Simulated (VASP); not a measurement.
# BaLiF3 (P4/mmm) in VASP: notebook, part 2 of 2

VASP 6.6.1. Earlier steps stand in the parts before.

### 3 Single point, PBEsol

Input file INCAR:

```
SYSTEM = BaLiF3
PREC = Accurate ; ENCUT = 520
EDIFF = 1E-7 ; ISMEAR = 0
SIGMA = 0.05 ; LREAL = .FALSE.
LASPH = .TRUE. ; NELM = 60
ALGO = Normal ; ISIF = 2
LWAVE = .FALSE. ; LCHARG = .TRUE.
GGA = PS ; LELF = .TRUE.
LVHAR = .TRUE. ; NBANDS = 25
```

Input file KPOINTS:

```
Automatic mesh
0
G
  6 6 6
  0 0 0
```

Input file POSCAR:

```
BaLiF3
1.0
    3.5536011574      0.0000000000      0.0000000000
    0.0000000000      3.5536011574      0.0000000000
    0.0000000000      0.0000000000      5.0247920365
Ba Li F
1 1 3
Direct
    0.0000000000      0.0000000000      0.0000000000
    0.5000000000      0.5000000000      0.5000000000
    0.0000000000      0.5000000000      0.5000000000
    0.5000000000      0.5000000000      0.0000000000
    0.5000000000      0.0000000000      0.5000000000
```

Potentials or basis: VASP PAW PBE potentials, release 64 (Ba_sv, Li_sv, F).

Command:

```sh
cat potpaw_PBE.64/Ba_sv/POTCAR potpaw_PBE.64/Li_sv/POTCAR potpaw_PBE.64/F/POTCAR > POTCAR
mpirun -np 1 vasp_std > vasp.out
```

Wall time 93 s (1 thread of AMD EPYC 7R43 (Zen 3), shared host); peak memory 0.16 GiB.

It converged, with:

- Free energy: -25.8791 eV
- Band gap on the k mesh: 2.70 eV, indirect (least direct gap 3.29 eV)

Levels at points of the mesh, in eV from the valence-band top:
| k point | band 14 | band 15 | band 16 | band 17 | band 18 | band 19 | band 20 | band 21 |
| --- | --- | --- | --- | --- | --- | --- | --- | --- |
| (0.00, 0.00, 0.00) | -2.18 | -1.59 | -0.60 | -0.60 | 2.70 | 5.64 | 5.91 | 7.64 |
| (0.50, 0.00, 0.00) | -2.01 | -1.99 | -1.98 | -1.48 | 5.85 | 6.66 | 7.72 | 8.47 |
| (0.50, 0.50, 0.00) | -2.50 | -2.50 | -0.65 | 0.00 | 6.32 | 6.32 | 6.79 | 8.67 |
| (0.00, 0.00, 0.50) | -3.19 | -1.80 | -0.64 | -0.64 | 3.22 | 6.06 | 8.31 | 8.31 |
| (0.50, 0.00, 0.50) | -2.15 | -1.87 | -1.70 | -1.59 | 5.65 | 6.13 | 8.57 | 8.90 |
| (0.50, 0.50, 0.50) | -2.00 | -2.00 | -0.65 | 0.00 | 4.89 | 4.89 | 6.08 | 7.95 |

Caveat: the cutoff is under 1.25 times the usual one of these potentials, so pressure, stress and relaxed cells hold a basis-set (Pulay) error; the PAW data sets were made with another functional, which shifts forces and pressure a little; spin-orbit coupling is left out, which moves the levels of the heavy elements. A k mesh can miss the band edges.

### 4 Single point, PBEsol

Input file INCAR:

```
SYSTEM = BaLiF3
PREC = Accurate
ENCUT = 520
EDIFF = 1E-6
ISMEAR = 0
SIGMA = 0.05
LREAL = .False.
LASPH = .True.
NELM = 100
ALGO = Normal
ISIF = 2
LWAVE = .False.
LCHARG = .True.
GGA = PS
LELF = .True.
LVHAR = .True.
NBANDS = 25
```

Input file KPOINTS:

```
regular mesh
0
Gamma
  6 6 6
  0 0 0
```

POSCAR, as its differences from that of step 3:

```diff
@@ -2,5 +2,5 @@
 1.0
-    3.5536011574      0.0000000000      0.0000000000
-    0.0000000000      3.5536011574      0.0000000000
-    0.0000000000      0.0000000000      5.0247920365
+    4.1009947189      0.0000000000      0.0000000000
+    0.0000000000      4.1009947189      0.0000000000
+    0.0000000000      0.0000000000      3.7729151414
 Ba Li F
```

Potentials or basis: VASP PAW PBE potentials, release 64 (Ba_sv, Li_sv, F).

Command:

```sh
cat potpaw_PBE.64/Ba_sv/POTCAR potpaw_PBE.64/Li_sv/POTCAR potpaw_PBE.64/F/POTCAR > POTCAR
mpirun -np 1 vasp_std > vasp.out
```

OUTCAR:

```text
SYSTEM = BaLiF3
   PREC = Accurate
   ENCUT = 520
   EDIFF = 1E-6
   ISMEAR = 0
   LREAL = .False.
   LASPH = .True.
   NELM = 100
   ISIF = 2
   GGA = PS

 ion  position               nearest neighbor table
   1  0.000  0.000  0.000-   3 2.79   5 2.79   3 2.79   5 2.79   3 2.79   3 2.79   5 2.79   5 2.79
                             4 2.90   4 2.90   4 2.90   4 2.90   2 3.46   2 3.46   2 3.46   2 3.46
   2  0.500  0.500  0.500-   4 1.89   4 1.89   5 2.05   3 2.05   5 2.05   3 2.05   1 3.46   1 3.46
                             1 3.46   1 3.46   1 3.46   1 3.46   1 3.46   1 3.46
[... 882 lines left out ...]
  -------------------------------------------------------------------------------------
  Total       -1.1228113     -1.1228113      1.7470131      0.0000000     -0.0000000      0.0000000
  in kB      -28.3505780    -28.3505780     44.1114463      0.0000000     -0.0000000      0.0000000
  external PRESSURE =      -4.1965699 kB  Pullay stress =       0.0000000 kB

 VOLUME and BASIS-vectors are now :
 -----------------------------------------------------------------------------
  energy-cutoff  :      520.00
  volume of cell :       63.45
      direct lattice vectors                 reciprocal lattice vectors
     4.100994719  0.000000000  0.000000000     0.243843279  0.000000000  0.000000000
     0.000000000  4.100994719  0.000000000     0.000000000  0.243843279  0.000000000
     0.000000000  0.000000000  3.772915141     0.000000000  0.000000000  0.265047043

 POSITION                                       TOTAL-FORCE (eV/Angst)
 -----------------------------------------------------------------------------------
      0.00000      0.00000      0.00000         0.000000      0.000000      0.000000
      2.05050      2.05050      1.88646         0.000000      0.000000      0.000000
      0.00000      2.05050      1.88646         0.000000      0.000000      0.000000
      2.05050      2.05050      0.00000         0.000000      0.000000      0.000000
      2.05050      0.00000      1.88646         0.000000      0.000000      0.000000
 -----------------------------------------------------------------------------------
    total drift:                                0.000000     -0.000000     -0.000000

  FREE ENERGIE OF THE ION-ELECTRON SYSTEM (eV)
  ---------------------------------------------------
  free  energy   TOTEN  =       -27.4294990502 eV

  energy  without entropy=      -27.4294990502  energy(sigma->0) =      -27.42949905
```

OSZICAR:

```text
N       E                     dE             d eps       ncg     rms          rms(c)
DAV:   1     0.222985607413E+03    0.22299E+03   -0.18769E+04  2000   0.139E+03
DAV:   2    -0.154722381989E+02   -0.23846E+03   -0.22933E+03  2435   0.323E+02
DAV:   3    -0.286846087222E+02   -0.13212E+02   -0.13153E+02  3285   0.690E+01
DAV:   4    -0.292684358165E+02   -0.58383E+00   -0.58311E+00  2809   0.962E+00
DAV:   5    -0.292742160613E+02   -0.57802E-02   -0.57799E-02  2905   0.939E-01    0.840E+00
DAV:   6    -0.274940010291E+02    0.17802E+01   -0.54544E+00  2176   0.185E+01    0.410E+00
DAV:   7    -0.274565155199E+02    0.37486E-01   -0.37586E-01  2889   0.364E+00    0.222E+00
DAV:   8    -0.274300242100E+02    0.26491E-01   -0.90683E-02  2516   0.257E+00    0.332E-01
DAV:   9    -0.274293773311E+02    0.64688E-03   -0.15477E-02  2698   0.873E-01    0.135E-01
DAV:  10    -0.274295263944E+02   -0.14906E-03   -0.21566E-03  2228   0.336E-01    0.364E-02
DAV:  11    -0.274294966919E+02    0.29703E-04   -0.13682E-04  2570   0.897E-02    0.156E-02
DAV:  12    -0.274294993640E+02   -0.26722E-05   -0.10491E-05  2557   0.224E-02    0.610E-03
DAV:  13    -0.274294990502E+02    0.31383E-06   -0.20713E-06  2128   0.109E-02
   1 F= -.27429499E+02 E0= -.27429499E+02  d E =-.572806E-14
```

Run time: 64 s. Hardware: 1 thread of AMD EPYC 7R43 (Zen 3), shared host; peak memory 0.16 GiB.

What came out:

| Property | Result |
| --- | --- |
| Free energy | -27.4295 eV |
| Band gap on the k mesh | 5.99 eV, direct |

Levels at points of the mesh, in eV from the valence-band top:
```
           k point  band 13  band 14  band 15  band 16  band 17  band 18  band 19  band 20  band 21  band 22
(0.00, 0.00, 0.00)    -0.87    -0.87    -0.10     0.00     0.00     5.99     6.85     7.88     9.33     9.93
(0.50, 0.00, 0.00)    -1.18    -0.90    -0.87    -0.58    -0.25     7.36     8.42    10.24    10.26    11.02
(0.50, 0.50, 0.00)    -1.41    -0.62    -0.62    -0.60    -0.44     8.24     8.68    11.05    11.05    12.01
(0.00, 0.00, 0.50)    -1.00    -0.75    -0.75    -0.70    -0.70     8.58     8.79     9.97    10.50    10.50
(0.50, 0.00, 0.50)    -1.18    -0.76    -0.69    -0.19    -0.08     8.57     9.39    10.36    10.42    12.21
(0.50, 0.50, 0.50)    -0.52    -0.42    -0.11    -0.04    -0.04     7.74     7.74     7.90    11.40    12.06
```

Caveat: the cutoff is under 1.25 times the usual one of these potentials, so pressure, stress and relaxed cells hold a basis-set (Pulay) error; the PAW data sets were made with another functional, which shifts forces and pressure a little; spin-orbit coupling is left out, which moves the levels of the heavy elements. A hybrid or GW would open this gap; PBEsol tends to underestimate it.
